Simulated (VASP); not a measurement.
Input of a VASP 6.6.1 run:

INCAR

```
  PREC = Accurate
  ENCUT = 520
  EDIFF = 1E-6
  ISMEAR = 1
  SIGMA = 0.1
  LREAL = False
  LASPH = True
  NELM = 100
  ALGO = Fast
  ISIF = 2
  LWAVE = False
  LCHARG = False
  GGA = PS
  ICORELEVEL = 1
  KPAR = 4
```

File KPOINTS:

```
regular mesh
0
Gamma
  5 5 5
```

The input POSCAR:

```
SnAs
1.0
    0.0000000000      5.6810000000      5.6810000000
    5.6810000000      0.0000000000      5.6810000000
    5.6810000000      5.6810000000      0.0000000000
Sn As
8 8
Direct
    0.0000000000      0.0000000000      0.0000000000
    0.0000000000      0.0000000000      0.5000000000
    0.0000000000      0.5000000000      0.0000000000
    0.0000000000      0.5000000000      0.5000000000
    0.5000000000      0.0000000000      0.0000000000
    0.5000000000      0.0000000000      0.5000000000
    0.5000000000      0.5000000000      0.0000000000
    0.5000000000      0.5000000000      0.5000000000
    0.2500000000      0.2500000000      0.2500000000
    0.2500000000      0.2500000000      0.7500000000
    0.2500000000      0.7500000000      0.2500000000
    0.2500000000      0.7500000000      0.7500000000
    0.7500000000      0.2500000000      0.2500000000
    0.7500000000      0.2500000000      0.7500000000
    0.7500000000      0.7500000000      0.2500000000
    0.7500000000      0.7500000000      0.7500000000
```

Potentials or basis: VASP PAW PBE potentials, release 64 (Sn_d, As).

Launch:

```console
$ cat potpaw_PBE.64/Sn_d/POTCAR potpaw_PBE.64/As/POTCAR > POTCAR
$ mpirun -np 4 vasp_std > vasp.out
```

(1) Estimate the pressure.

(2) Estimate the band gap on the k mesh.

## Answers

(1) 1.4 GPa.

(2) none (metal or under the smearing width).

Caveat: the PAW data sets were made with another functional, which shifts forces and pressure a little.

Timing: the VASP run behind this (16 atoms in its input) took 2 min (wall time) on 4 MPI ranks of AMD EPYC 9R45 (Zen 5). The host was shared, so the time is rough.
